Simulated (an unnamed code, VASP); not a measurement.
# HfO2 in two plane-wave programs, part 2 of 3

One calculation is typed for both programs; each brings its own data sets. How far apart do they land? The cell is taken from a series of runs on this material, whose earlier steps may have relaxed, scaled, displaced or heated it; both programs get it as it stands.

VASP 6.6.1 and the unnamed code.

So far: The structure; the unnamed code: zone-centre phonons, PBEsol.

## Step 3: VASP: zone-centre phonons, PBEsol

Level of this step: PBEsol; plane waves and PAW (O, Hf_pv) (VASP).

The same cell, functional and mesh now go to VASP, with its own data sets.

Lines of VASP's logs that name or quote its potential files are left out.

File INCAR:

```
SYSTEM = HfO2
PREC = Accurate
ENCUT = 600
EDIFF = 1E-08
NELM = 120
ISMEAR = 0
SIGMA = 0.01
LREAL = .FALSE.
ALGO = Normal
GGA = PS
NBANDS = 17
LASPH = .TRUE.
LORBIT = 11
LWAVE = .FALSE.
LCHARG = .FALSE.
ISIF = 2
IBRION = 8
LEPSILON = .TRUE.
GGA_COMPAT = .FALSE.
EFERMI = MIDGAP
KPAR = 2
```

File POSCAR:

```
HfO2
1.0
    0.0000000000      2.4465868196      2.5538298891
    2.4465868196      0.0000000000      2.5538298891
    2.4465868196      2.4465868196      0.0000000000
O Hf
2 1
Direct
    0.2500000000      0.2500000000      0.2500000000
    0.7500000000      0.7500000000      0.7500000000
    0.0000000000      0.0000000000      0.0000000000
```

File KPOINTS:

```
Automatic mesh
0
Gamma
8 8 8
0 0 0
```

The projector-augmented-wave data sets are O and Hf_pv (PBE family, release 64).

Command:

```console
$ mpirun -np 2 vasp_std
```

Log:

```text
[banner, memory and clock lines left out]
running    2 mpi-ranks, on    1 nodes
 distrk:  each k-point on    1 cores,    2 groups
 distr:  one band on    1 cores,    1 groups

 POSCAR found type information on POSCAR O Hf
 POSCAR found :  2 types and       3 ions
|                                                                             |
|               ----> ADVICE to this user running VASP <----                  |
|                                                                             |
|     You enforced a specific xc type in the INCAR file but a different       |
|     [... a line on the potential file left out ...]
|     I HOPE YOU KNOW WHAT YOU ARE DOING!                                     |
|                                                                             |

 LDA part: xc-table for (Slater+PW92), standard interpolation
 POSCAR, INCAR and KPOINTS ok, starting setup
 FFT: planning ... GRIDC
 FFT: planning ... GRID_SOFT
 FFT: planning ... GRID
 WAVECAR not read
 entering main loop
       N       E                     dE             d eps       ncg     rms          rms(c)
DAV:   1     0.103753858681E+03    0.10375E+03   -0.14049E+04  2006   0.145E+03
DAV:   2    -0.327092728226E+02   -0.13646E+03   -0.13314E+03  2619   0.318E+02
DAV:   3    -0.367142651159E+02   -0.40050E+01   -0.39951E+01  2327   0.500E+01
DAV:   4    -0.367356475185E+02   -0.21382E-01   -0.21378E-01  2574   0.401E+00
DAV:   5    -0.367357803219E+02   -0.13280E-03   -0.13280E-03  2391   0.290E-01    0.561E+01
DAV:   6    -0.316956444149E+02    0.50401E+01   -0.19828E+01  2053   0.328E+01    0.464E+01
DAV:   7    -0.315879877626E+02    0.10766E+00   -0.63380E-01  2311   0.697E+00    0.297E+01
DAV:   8    -0.315612162814E+02    0.26771E-01   -0.16339E-01  2088   0.400E+00    0.720E+00
DAV:   9    -0.315492883814E+02    0.11928E-01   -0.38229E-02  2134   0.170E+00    0.240E+00
DAV:  10    -0.315491207746E+02    0.16761E-03   -0.27059E-03  2331   0.416E-01    0.885E-02
DAV:  11    -0.315491195044E+02    0.12702E-05   -0.14162E-04  2371   0.103E-01    0.133E-01
DAV:  12    -0.315491226483E+02   -0.31438E-05   -0.19197E-05  2195   0.328E-02    0.309E-02
DAV:  13    -0.315491230506E+02   -0.40230E-06   -0.68550E-07  2530   0.720E-03    0.563E-03
DAV:  14    -0.315491231128E+02   -0.62246E-07   -0.35259E-08  2335   0.148E-03    0.406E-04
DAV:  15    -0.315491231092E+02    0.36498E-08   -0.54306E-09  1448   0.555E-04
   1 F= -.31549123E+02 E0= -.31549123E+02  d E =0.000000E+00
 Linear response reoptimize wavefunctions to high precision
DAV:   1    -0.315491231083E+02    0.85811E-09   -0.36260E-10  1341   0.161E-04
DAV:   2    -0.315491231083E+02   -0.22737E-10   -0.20413E-11  1053   0.391E-05
 Linear response G [H, r] |phi>, progress :
  Direction:   1
       N       E                     dE             d eps       ncg     rms
RMM:   1    -0.913088977980E+02   -0.91309E+02    0.73698E+02  2958   0.189E+02
RMM:   2    -0.900939527953E+02    0.12149E+01   -0.17859E+01  3221   0.289E+01
RMM:   3    -0.901170255782E+02   -0.23073E-01   -0.84000E-01  3987   0.387E+00
RMM:   4    -0.901237316285E+02   -0.67061E-02   -0.57648E-02  4093   0.833E-01
RMM:   5    -0.901244145076E+02   -0.68288E-03   -0.39488E-03  4146   0.191E-01
RMM:   6    -0.901244491713E+02   -0.34664E-04   -0.31490E-04  4111   0.460E-02
RMM:   7    -0.901244516880E+02   -0.25167E-05   -0.45749E-05  4089   0.126E-02
RMM:   8    -0.901244517532E+02   -0.65252E-07    0.24280E-04  3705   0.373E-03
RMM:   9    -0.901244516867E+02    0.66545E-07    0.19693E-04  3443   0.161E-03
RMM:  10    -0.901244517241E+02   -0.37469E-07    0.95534E-05  3235   0.993E-04
RMM:  11    -0.901244517529E+02   -0.28733E-07    0.23585E-05  2747   0.821E-04
RMM:  12    -0.901244519616E+02   -0.20869E-06    0.17936E-05  2481   0.771E-04
RMM:  13    -0.901244519651E+02   -0.35373E-08   -0.31184E-05  2346   0.752E-04
RMM:  14    -0.901244519704E+02   -0.53286E-08   -0.35266E-05  2284   0.742E-04
RMM:  15    -0.901244519768E+02   -0.63785E-08   -0.27407E-05  2242   0.742E-04
 Linear response G [H, r] |phi>, progress :
  Direction:   2
       N       E                     dE             d eps       ncg     rms
RMM:   1    -0.894186745398E+02   -0.89419E+02    0.70592E+02  2961   0.186E+02
RMM:   2    -0.883278527807E+02    0.10908E+01   -0.16808E+01  3217   0.281E+01
RMM:   3    -0.883457964400E+02   -0.17944E-01   -0.76416E-01  4005   0.380E+00
RMM:   4    -0.883499302688E+02   -0.41338E-02   -0.49429E-02  4075   0.817E-01
RMM:   5    -0.883504511852E+02   -0.52092E-03   -0.52111E-03  4136   0.204E-01
RMM:   6    -0.883504887559E+02   -0.37571E-04   -0.48062E-04  4086   0.504E-02
RMM:   7    -0.883504905032E+02   -0.17473E-05   -0.42420E-05  4057   0.130E-02
RMM:   8    -0.883504907233E+02   -0.22011E-06    0.16752E-06  3694   0.377E-03
[...]
RMM:   9    -0.376254353550E+00   -0.66629E-05   -0.27121E-08  5760   0.621E-04    0.209E-04
RMM:  10    -0.376255095563E+00   -0.74201E-06    0.60900E-09  5252   0.176E-04    0.673E-05
RMM:  11    -0.376255121003E+00   -0.25441E-07    0.35352E-09  3465   0.658E-05    0.193E-05
RMM:  12    -0.376255056838E+00    0.64165E-07   -0.25911E-08  2440   0.588E-05    0.706E-06
 change of polarisation eV/A/(eV/A) component  1 :     0.713     0.006    -0.007
[...]
Linear response progress:
  Degree of freedom:   1/  4
       N       E                     dE             d eps       ncg     rms          rms(c)
RMM:   1    -0.374994854846E+00   -0.37499E+00    0.22801E-01 11085   0.380E+00
RMM:   2    -0.363143115532E+00    0.11852E-01   -0.11013E-02  7908   0.698E-01    0.762E-01
RMM:   3    -0.364561627231E+00   -0.14185E-02   -0.85774E-04  7507   0.183E-01    0.459E-01
RMM:   4    -0.366869293196E+00   -0.23077E-02   -0.73041E-04  7557   0.180E-01    0.473E-02
RMM:   5    -0.366612771593E+00    0.25652E-03   -0.35792E-05  8575   0.356E-02    0.281E-02
RMM:   6    -0.366577471388E+00    0.35300E-04   -0.15969E-06  9251   0.636E-03    0.260E-02
RMM:   7    -0.366572566760E+00    0.49046E-05   -0.96712E-08  9102   0.160E-03    0.131E-02
RMM:   8    -0.366572017348E+00    0.54941E-06   -0.78308E-08  8893   0.232E-03    0.720E-03
RMM:   9    -0.366574442937E+00   -0.24256E-05   -0.12030E-08  9083   0.376E-04    0.223E-03
RMM:  10    -0.366574935376E+00   -0.49244E-06   -0.87940E-09  9725   0.119E-04    0.497E-04
RMM:  11    -0.366574735335E+00    0.20004E-06   -0.14533E-08  9828   0.676E-05    0.617E-04
RMM:  12    -0.366574704356E+00    0.30979E-07   -0.19879E-08 10182   0.404E-05    0.108E-04
RMM:  13    -0.366574704536E+00   -0.17977E-09   -0.21617E-08  9729   0.313E-05    0.579E-06
 first order change of Fermi-energy  -0.92698E-04
 force on displaced ion       1 direction 1 : -14.169   0.000   0.000
 Born effective charge ion    1 direction 1 :  -2.724   0.000   0.000
 Linear response progress:
  Degree of freedom:   2/  4
       N       E                     dE             d eps       ncg     rms          rms(c)
RMM:   1    -0.375289155338E+00   -0.37529E+00    0.23215E-01  6885   0.382E+00
RMM:   2    -0.363021157028E+00    0.12268E-01   -0.11595E-02  5048   0.711E-01    0.812E-01
RMM:   3    -0.364382636663E+00   -0.13615E-02   -0.94667E-04  4717   0.194E-01    0.485E-01
RMM:   4    -0.366691102717E+00   -0.23085E-02   -0.82161E-04  4782   0.190E-01    0.516E-02
RMM:   5    -0.366429669410E+00    0.26143E-03   -0.37268E-05  5448   0.366E-02    0.292E-02
RMM:   6    -0.366384991810E+00    0.44678E-04   -0.16573E-06  5746   0.651E-03    0.260E-02
RMM:   7    -0.366377965427E+00    0.70264E-05   -0.11885E-07  5672   0.191E-03    0.113E-02
RMM:   8    -0.366374213567E+00    0.37519E-05   -0.51973E-08  5563   0.192E-03    0.460E-03
RMM:   9    -0.366376656840E+00   -0.24433E-05   -0.81106E-09  5680   0.332E-04    0.109E-03
RMM:  10    -0.366376872552E+00   -0.21571E-06   -0.54543E-09  6006   0.106E-04    0.631E-04
RMM:  11    -0.366376654145E+00    0.21841E-06   -0.17968E-08  6229   0.522E-05    0.269E-04
RMM:  12    -0.366376671784E+00   -0.17639E-07   -0.40199E-08  6117   0.341E-05    0.838E-06
RMM:  13    -0.366376675948E+00   -0.41635E-08   -0.29028E-08  5508   0.276E-05    0.170E-05
 first order change of Fermi-energy   0.11691E-03
 force on displaced ion       1 direction 3 :   0.000   0.000 -11.490
 Born effective charge ion    1 direction 3 :   0.000   0.000  -2.877
 Linear response progress:
  Degree of freedom:   3/  4
       N       E                     dE             d eps       ncg     rms          rms(c)
RMM:   1    -0.232338914772E+00   -0.23234E+00    0.22429E+00  3978   0.966E+00
RMM:   2    -0.224439572019E+00    0.78993E-02   -0.28439E-02  4868   0.115E+00    0.864E-01
RMM:   3    -0.223615924565E+00    0.82365E-03   -0.98422E-04  5875   0.154E-01    0.458E-01
RMM:   4    -0.222938969421E+00    0.67696E-03   -0.11349E-04  6320   0.658E-02    0.198E-01
RMM:   5    -0.222574932907E+00    0.36404E-03   -0.19364E-05  6377   0.321E-02    0.205E-02
RMM:   6    -0.222587743910E+00   -0.12811E-04   -0.26515E-06  6550   0.946E-03    0.163E-02
RMM:   7    -0.222589511667E+00   -0.17678E-05   -0.29744E-07  7088   0.227E-03    0.113E-02
RMM:   8    -0.222585156279E+00    0.43554E-05   -0.35350E-06  6224   0.110E-03    0.550E-04
RMM:   9    -0.222584665071E+00    0.49121E-06   -0.13104E-06  7293   0.386E-04    0.264E-04
RMM:  10    -0.222585054318E+00   -0.38925E-06   -0.12925E-06  6664   0.161E-04    0.259E-05
RMM:  11    -0.222585098359E+00   -0.44041E-07   -0.62385E-07  7112   0.810E-05    0.526E-05
RMM:  12    -0.222585118320E+00   -0.19961E-07   -0.39153E-07  7089   0.540E-05    0.267E-05
RMM:  13    -0.222585125139E+00   -0.68185E-08   -0.18494E-07  6513   0.426E-05    0.330E-05
RMM:  14    -0.222585127068E+00   -0.19299E-08   -0.96792E-08  5381   0.377E-05    0.892E-06
 first order change of Fermi-energy   0.11037E-03
 force on displaced ion       3 direction 1 :  -7.866   0.000   0.000
 Born effective charge ion    3 direction 1 :   5.447   0.000   0.000
 Linear response progress:
  Degree of freedom:   4/  4
       N       E                     dE             d eps       ncg     rms          rms(c)
RMM:   1    -0.232192749164E+00   -0.23219E+00    0.22923E+00  2520   0.969E+00
RMM:   2    -0.223923609875E+00    0.82691E-02   -0.28891E-02  3020   0.116E+00    0.940E-01
RMM:   3    -0.223052943780E+00    0.87067E-03   -0.98942E-04  3597   0.159E-01    0.512E-01
RMM:   4    -0.222328860945E+00    0.72408E-03   -0.12103E-04  3829   0.708E-02    0.206E-01
RMM:   5    -0.221988922828E+00    0.33994E-03   -0.17629E-05  3935   0.303E-02    0.208E-02
RMM:   6    -0.222006339651E+00   -0.17417E-04   -0.28124E-06  3940   0.981E-03    0.168E-02
RMM:   7    -0.222007922825E+00   -0.15832E-05   -0.62542E-07  4297   0.237E-03    0.118E-02
RMM:   8    -0.222003675105E+00    0.42477E-05   -0.59202E-06  3827   0.105E-03    0.132E-04
RMM:   9    -0.222003167132E+00    0.50797E-06   -0.45101E-06  4390   0.364E-04    0.130E-04
RMM:  10    -0.222003445992E+00   -0.27886E-06   -0.27575E-06  4103   0.143E-04    0.283E-05
RMM:  11    -0.222003515178E+00   -0.69186E-07   -0.14338E-06  4329   0.687E-05    0.378E-05
RMM:  12    -0.222003538841E+00   -0.23663E-07   -0.74247E-07  4258   0.435E-05    0.308E-05
RMM:  13    -0.222003543719E+00   -0.48779E-08   -0.37962E-07  3763   0.323E-05    0.316E-05
RMM:  14    -0.222003546810E+00   -0.30910E-08   -0.20303E-07  3094   0.276E-05    0.121E-05
RMM:  15    -0.222003548156E+00   -0.13455E-08   -0.11381E-07  2827   0.257E-05    0.130E-06
RMM:  16    -0.222003548810E+00   -0.65418E-09   -0.66637E-08  2585   0.246E-05    0.226E-07
 first order change of Fermi-energy  -0.11148E-03
 force on displaced ion       3 direction 3 :   0.000   0.000  -7.652
 Born effective charge ion    3 direction 3 :   0.000   0.000   5.753
 Born effective charges drift removed
 Linear response finished
```

(Continued in part 3 of 3.)

[Lines on the potential files, build, host, timing and source positions are cut from VASP's logs without a mark.]

[Logs are printed without paths, hosts, clocks, repeated set-up lines and the standing remarks that a program may print on its own settings, such as how far it seeks lower states.]

[Hosts, paths, dates, database ids (printed as entryN), source tags and the programs' standing remarks are cut or masked in the printed files.]

[VASP runs that did not converge can be left out without a line of their own.]
